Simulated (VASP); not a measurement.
# MgS (Fm-3m): formation energy of the defect Sb_Mg, part 2 of 2

Aim: the formation energy and local structure of the defect Sb_Mg in MgS (Fm-3m). The start is a computed cell from the Materials Project.

VASP 6.6.1, plane waves and PAW; the level of theory is named at each step.

So far. Step 7 (Relaxing the atoms): The run ended after 2 ionic steps, 0.036 eV below its first step, once the forces on the free atoms met EDIFFG = -0.03. Step 7 (Relaxing the atoms): Energy at zero smearing: -34.81027 eV.

## (8) The defect cell, spin collinear, charge 0

This step: PBEsol, spin-polarised, with small moments to start from; plane waves and PAW (Mg, S, Sb) (VASP 6.6.1).

System of this step: Mg26SbS27 (Sb_Mg). The cell holds 54 atoms: 26 Mg, 27 S and 1 Sb. Its edges and angles: a = 10.987 Å, b = 10.987 Å, c = 10.987 Å, α = 60.0°, β = 60.0°, γ = 60.0°. It derives from MgS (MgS (Fm-3m)). Nearest the centre at fractional (0.667, 0.667, 0.333): Sb54 at 0.03 Å, S43 at 2.55 Å, S42 at 2.58 Å, S48 at 2.62 Å, S51 at 2.62 Å, S40 at 2.62 Å, S49 at 2.63 Å, Mg25 at 3.66 Å.

Atoms within 3.3 Å of the defect's centre start slightly displaced, with symmetry off, so that a distortion can develop. The atoms relax at the host's fixed cell.

INCAR reads:

```
SYSTEM = Mg26SbS27
PREC = Normal
ENCUT = 300
EDIFF = 1E-05
NELM = 120
ISMEAR = 0
SIGMA = 0.05
LREAL = Auto
ALGO = Fast
GGA = PS
ISPIN = 2
MAGMOM = 0 0 0 0 0 0 0 0 0 0 0 0 0 0 0 0 0 0 0 0 0 0 0 0 0 0 0 0 0 0 0 0 0 0 0 0 0 0 0 0 0 0.6 0.6 0 0 0 0 0.6 0 0 0 0 0 0.6
LORBIT = 11
LWAVE = True
LCHARG = .TRUE.
KPAR = 4
IBRION = 2
NSW = 50
ISIF = 2
EDIFFG = -0.03
POTIM = 0.4
MAXMIX = 40
ISYM = 0
```

POSCAR reads:

```
Mg26SbS27
1.0
    0.0000000000      7.7692924431      7.7692924431
    7.7692924431      0.0000000000      7.7692924431
    7.7692924431      7.7692924431      0.0000000000
Mg S Sb
26 27 1
Direct
    0.0000000000      0.0000000000      0.0000000000
    0.0000000000      0.0000000000      0.3333333300
    0.0000000000      0.0000000000      0.6666666700
    0.0000000000      0.3333333300      0.0000000000
    0.0000000000      0.3333333300      0.3333333300
    0.0000000000      0.3333333300      0.6666666700
    0.0000000000      0.6666666700      0.0000000000
    0.0000000000      0.6666666700      0.3333333300
    0.0000000000      0.6666666700      0.6666666700
    0.3333333300      0.0000000000      0.0000000000
    0.3333333300      0.0000000000      0.3333333300
    0.3333333300      0.0000000000      0.6666666700
    0.3333333300      0.3333333300      0.0000000000
    0.3333333300      0.3333333300      0.3333333300
    0.3333333300      0.3333333300      0.6666666700
    0.3333333300      0.6666666700      0.0000000000
    0.3333333300      0.6666666700      0.3333333300
    0.3333333300      0.6666666700      0.6666666700
    0.6666666700      0.0000000000      0.0000000000
    0.6666666700      0.0000000000      0.3333333300
    0.6666666700      0.0000000000      0.6666666700
    0.6666666700      0.3333333300      0.0000000000
    0.6666666700      0.3333333300      0.3333333300
    0.6666666700      0.3333333300      0.6666666700
    0.6666666700      0.6666666700      0.0000000000
    0.6666666700      0.6666666700      0.6666666700
    0.1666666700      0.1666666700      0.1666666700
    0.1666666700      0.1666666700      0.5000000000
    0.1666666700      0.1666666700      0.8333333300
    0.1666666700      0.5000000000      0.1666666700
    0.1666666700      0.5000000000      0.5000000000
    0.1666666700      0.5000000000      0.8333333300
    0.1666666700      0.8333333300      0.1666666700
    0.1666666700      0.8333333300      0.5000000000
    0.1666666700      0.8333333300      0.8333333300
    0.5000000000      0.1666666700      0.1666666700
    0.5000000000      0.1666666700      0.5000000000
    0.5000000000      0.1666666700      0.8333333300
    0.5000000000      0.5000000000      0.1666666700
    0.4983868900      0.4973998100      0.5001552000
    0.5000000000      0.5000000000      0.8333333300
    0.5038936400      0.8334225000      0.1637375400
    0.5055872200      0.8315677500      0.4963538200
    0.5000000000      0.8333333300      0.8333333300
    0.8333333300      0.1666666700      0.1666666700
    0.8333333300      0.1666666700      0.5000000000
    0.8333333300      0.1666666700      0.8333333300
    0.8338260800      0.5005437100      0.1621465200
    0.8362498000      0.5015247300      0.5024981800
    0.8333333300      0.5000000000      0.8333333300
    0.8340773100      0.8367602500      0.1628191900
    0.8333333300      0.8333333300      0.5000000000
    0.8333333300      0.8333333300      0.8333333300
    0.6657450300      0.6643076700      0.3345773000
```

KPOINTS reads:

```
Automatic mesh
0
Gamma
2 2 2
0 0 0
```

The projector-augmented-wave data sets are Mg, S and Sb (PBE family, release 64).

Run with:

```
$ mpirun -np 4 vasp_std
```

The job ended after 10 min (4 MPI ranks of Intel Xeon 6975P-C (Granite Rapids), shared host; peak memory 3.6 GiB).

Step by step:

```csv
step,energy less that of the first step (eV),largest force (eV/Å)
1,0.0000,0.9531
2,-0.1624,0.6041
3,-0.2780,0.2980
4,-0.2800,0.2562
5,-0.2956,0.0878
6,-0.2985,0.0647
7,-0.2999,0.0438
8,-0.3002,0.0301
9,-0.3002,0.0380
10,-0.3002,0.0322
11,-0.3006,0.0239
```

The atoms that moved most (Å):

```csv
atom,dx,dy,dz,length
S43,0.118,-0.013,-0.027,0.121
S42,0.018,-0.109,-0.028,0.114
S51,0.001,0.022,0.079,0.082
S40,0.015,0.011,-0.079,0.081
S49,-0.031,0.065,-0.031,0.078
S48,-0.060,0.029,-0.007,0.067
Mg15,-0.001,0.000,-0.048,0.048
Mg6,-0.001,0.048,0.002,0.048
```

Numbers from this step:

```
electronic cycles                                 : 79
electrons                                         : 219
free energy (TOTEN)                               : -242.9512 eV
energy at zero smearing                           : -242.9403 eV
Fermi energy                                      : 6.979 eV
moment of the cell, from the last line of the log : 0.0081 μB
```

Spin moment in the PAW sphere by element, in μB:

```csv
element,atoms,mean,spread (r.m.s.),least,largest
Mg,26,0.0000,0.0000,0.0000,0.0000
S,27,0.0000,0.0000,0.0000,0.0000
Sb,1,0.0020,0.0000,0.0020,0.0020
```

The atoms nearest the centre:

```csv
atom,distance (Å),spin moment in the PAW sphere (μB)
Sb54,0.01,0.0020
S43,2.67,0.0000
S48,2.68,0.0000
S42,2.69,0.0000
S49,2.70,0.0000
S51,2.70,0.0000
S40,2.70,0.0000
Mg18,3.69,0.0000
Mg11,3.69,0.0000
Mg24,3.69,0.0000
Mg17,3.69,0.0000
Mg20,3.69,0.0000
Mg8,3.70,0.0000
Mg5,3.70,0.0000
```

Valence density in the ac plane at fractional y = 0.667, through the centre, with atoms of Mg and Sb within 0.45 Å of it. It is the smooth field of the valence electrons, not physical close to the nuclei.

Ten even steps from '_' (-0.14 e/Å³) to '@' (0.35 e/Å³), each cell a mean:
```
------============--------============--------==============--
----======++++++======----======++++======----======++++++====
==========++++++++==============++++++==============++++++++==
====++======++++++================++++========++======++++++==
====++++++==============++++++==============++++++++==========
====++++++++==============++++++==============++++++==========
--======++======------======++++======------======++======----
----============----------============--------============----
------============--------============--------==============--
----======++++++======----======++========----======++++======
==========++++++++==============++++++==============++++++++==
============++++++==============++++++++==============++++++==
====++++++====================++++********++==++++============
====++++++++================++++**##@@@@@@##**++++============
--======++======--------======++**%%@@##**%%@@##++========----
----============----------======++##@@++__..%%@@**++======----
------============--------======++**%%%%==..**@@%%++========--
----======++++++======----========++**%%@@@@@@@@%%**++========
==========++++++++==============++++++++**##%%%%##++++++++====
====++======++++++========++==============++++**++++==========
====++++++==============++++++================++++============
====++++++++==============++++++================++++==========
--======++======------======++++======------==============----
----============----------============--------============----
```
Columns run along a (11.0 Å), rows up along c (11.0 Å). Atoms in or near the plane, at fractional coordinates: Mg at (0.00, 0.00), Mg at (0.00, 0.33), Mg at (0.00, 0.67), Mg at (0.33, 0.00), Mg at (0.33, 0.33), Mg at (0.33, 0.67), Mg at (0.67, 0.00), Mg at (0.67, 0.67), Sb at (0.67, 0.33).

The run ended after 11 ionic steps, 0.301 eV below its first step, once the forces on the free atoms met EDIFFG = -0.03.

The 6 first neighbours (S) lie 2.59 Å from the site in the perfect crystal and 2.69 Å on average after the relaxation (+3.8 %).

Levels at the Fermi energy are partly filled: the carrier is shared among close levels or spread over a band.

## (9) The defect cell, charge 1

This step: PBEsol; plane waves and PAW (Mg, S, Sb) (VASP 6.6.1).

This cell carries charge +1, set by NELECT and balanced by a uniform background.

INCAR reads:

```
SYSTEM = Mg26SbS27
PREC = Normal
ENCUT = 300
EDIFF = 1E-05
NELM = 120
ISMEAR = 0
SIGMA = 0.05
LREAL = Auto
ALGO = Fast
GGA = PS
NELECT = 218
LORBIT = 11
LWAVE = True
LCHARG = .FALSE.
KPAR = 4
IBRION = 2
NSW = 50
ISIF = 2
EDIFFG = -0.03
POTIM = 0.4
MAXMIX = 40
ISYM = 0
```

Edit POSCAR of step 8 so:

```diff
@@ -47,6 +47,6 @@
     0.5000000000      0.5000000000      0.1666666700
-    0.4983868900      0.4973998100      0.5001552000
+    0.4941700400      0.5012150100      0.4995326700
     0.5000000000      0.5000000000      0.8333333300
-    0.5038936400      0.8334225000      0.1637375400
-    0.5055872200      0.8315677500      0.4963538200
+    0.4981923800      0.8264496100      0.1725508900
+    0.4997651300      0.8368984100      0.4977200400
     0.5000000000      0.8333333300      0.8333333300
@@ -55,8 +55,8 @@
     0.8333333300      0.1666666700      0.8333333300
-    0.8338260800      0.5005437100      0.1621465200
-    0.8362498000      0.5015247300      0.5024981800
+    0.8346653300      0.5007222600      0.1639904700
+    0.8325117200      0.4971517800      0.4995866500
     0.8333333300      0.5000000000      0.8333333300
-    0.8340773100      0.8367602500      0.1628191900
+    0.8308195300      0.8313706800      0.1702709700
     0.8333333300      0.8333333300      0.5000000000
     0.8333333300      0.8333333300      0.8333333300
-    0.6657450300      0.6643076700      0.3345773000
+    0.6618788600      0.6673765700      0.3358412600
```

KPOINTS is that of step 8.

Run with:

```
$ mpirun -np 4 vasp_std
```

Elapsed: 6.1 min, on 4 MPI ranks; peak memory 2.3 GiB; 24 min of CPU time.

The steps of the relaxation:

```csv
step,energy less that of the first step (eV),largest force (eV/Å)
1,0.0000,1.0830
2,-0.1927,0.6217
3,-0.3122,0.2391
4,-0.3123,0.2488
5,-0.3293,0.0821
6,-0.3336,0.1350
7,-0.3339,0.0956
8,-0.3370,0.0436
9,-0.3374,0.0270
```

The atoms that moved most (Å):

```csv
atom,dx,dy,dz,length
S42,0.007,-0.099,0.057,0.115
S51,-0.011,-0.009,0.090,0.091
S49,0.023,0.074,0.020,0.080
S43,0.059,0.017,-0.026,0.067
S40,-0.004,0.043,-0.043,0.061
Mg17,0.000,-0.041,-0.044,0.060
Mg15,0.001,0.000,-0.055,0.055
S48,-0.051,0.009,-0.018,0.054
```

Numbers from this step:

```
electronic cycles   : 86
electrons           : 218
free energy (TOTEN) : -249.8870 eV
Fermi energy        : 4.576 eV
```

The run ended after 9 ionic steps, 0.337 eV below its first step, once the forces on the free atoms met EDIFFG = -0.03.

The 6 first neighbours (S) lie 2.59 Å from the site in the perfect crystal and 2.66 Å on average after the relaxation (+2.6 %).

## (10) Putting the energies together

This step: point defect, PBEsol; plane waves and PAW (VASP 6.6.1).

Derived from the runs above.

This step gave:

- formation energy of the neutral defect: 4.778 eV
- gap of the host: 2.735 eV
- dielectric constant in the correction: 14.72
- host formation enthalpy: -1.499 eV/atom

Formation energy by charge state (Mg from its element, Sb from its element; gap 2.73 eV):

```csv
charge,at valence top (eV),at conduction bottom (eV),correction included (eV)
0,4.78,4.78,0.00
+1,1.73,4.47,0.10
```

| Fermi level (eV) | lowest formation energy (eV) |
| --- | --- |
| 0.00 | 1.73 |
| 0.25 | 1.98 |
| 0.50 | 2.23 |
| 0.75 | 2.48 |
| 0.99 | 2.73 |
| 1.24 | 2.98 |
| 1.49 | 3.23 |
| 1.74 | 3.47 |
| 1.99 | 3.72 |
| 2.24 | 3.97 |
| 2.49 | 4.22 |
| 2.73 | 4.47 |

E_f is E(defect cell) less E(perfect cell), corrected for the atoms exchanged with their references. For charge q, q times the Fermi level (the perfect cell's valence-band top plus E_F) and an image-charge term are added.

References, in eV an atom: Mg -1.721 (crystal P6_3/mmc), Sb -4.560 (crystal R-3m) and S -4.351 (S8 molecule). They were run at the supercell's cutoff and functional, without U, and count both elements from their own phases.

By charge state:

```csv
charge,"formation energy, Fermi level at the valence-band top (eV)",of which image charge (eV),shift of the far core potentials (eV),moment (μB),largest move from the displaced start (Å)
0,4.778,0.000,0.214,0.01,0.12
+1,1.733,0.100,0.252,no spin,0.11
```

The image-charge term is the point-charge Madelung energy over a dielectric constant of 14.72 (electrons and ions), scaled by 1 − (1 − 1/ε)/3. The potential shift aligns the single-particle levels and is not added to the energies; levels within 0.4 eV of an edge, or in cells whose shift exceeds 0.2 eV, are left out, since at this cell size they may be band states; some may be the defect's own. The shift reaches 0.25 eV here; since it is left out, levels between charges can be wrong by as much, and with them the order of the charges.

Levels between neighbouring charges run, above the valence-band top: (+1/0) at 3.04 eV. The gap of the perfect cell on its mesh is 2.73 eV; a level outside it means that one of its two charges is never the lower one for a Fermi level in the gap.

## (11) Outcome

```
formation energy at charge 0  : 4.778 eV
formation energy at charge +1 : 1.733 eV
gap of the host               : 2.73 eV
host formation enthalpy       : -1.50 eV/atom
```

**Reading.** The defect Sb_Mg costs 4.78 eV at charge 0 and 1.73 eV at charge +1 with the Fermi level at the valence-band top, with every exchanged atom at the energy of its element. At charge 0: The 6 first neighbours (S) lie 2.59 Å from the site in the perfect crystal and 2.69 Å on average after the relaxation (+3.8 %). At charge +1: The 6 first neighbours (S) lie 2.59 Å from the site in the perfect crystal and 2.66 Å on average after the relaxation (+2.6 %). Of the charge states run, +1 is the lowest across the whole gap. Semilocal functionals make the gap too small, so transition levels near the band edges are uncertain. At charge 0 the unpaired carrier holds well under 1 μB and is spread over several levels, so that state is not a localised one at this level and the charge correction does not strictly apply between it and its neighbours. At charge 0 the Fermi energy lies 0.4 eV above the perfect cell's conduction-band bottom, before alignment: the electron seems to fill the band on a coarse mesh, which would make that state too costly. The supercell of 54 atoms is small, so interactions between images remain.

[Lines on the potential files, build, host, timing and source positions are cut from VASP's logs without a mark.]

[Logs are printed without paths, hosts, clocks, repeated set-up lines and the standing remarks that a program may print on its own settings, such as how far it seeks lower states.]

[Hosts, paths, dates, database ids (printed as entryN), source tags and the programs' standing remarks are cut or masked in the printed files.]

[Runs that stopped without an error message from VASP are left out.]

[In band tables of VASP the shares of atoms and orbitals are scaled to a sum of 1 inside the atoms' spheres.]
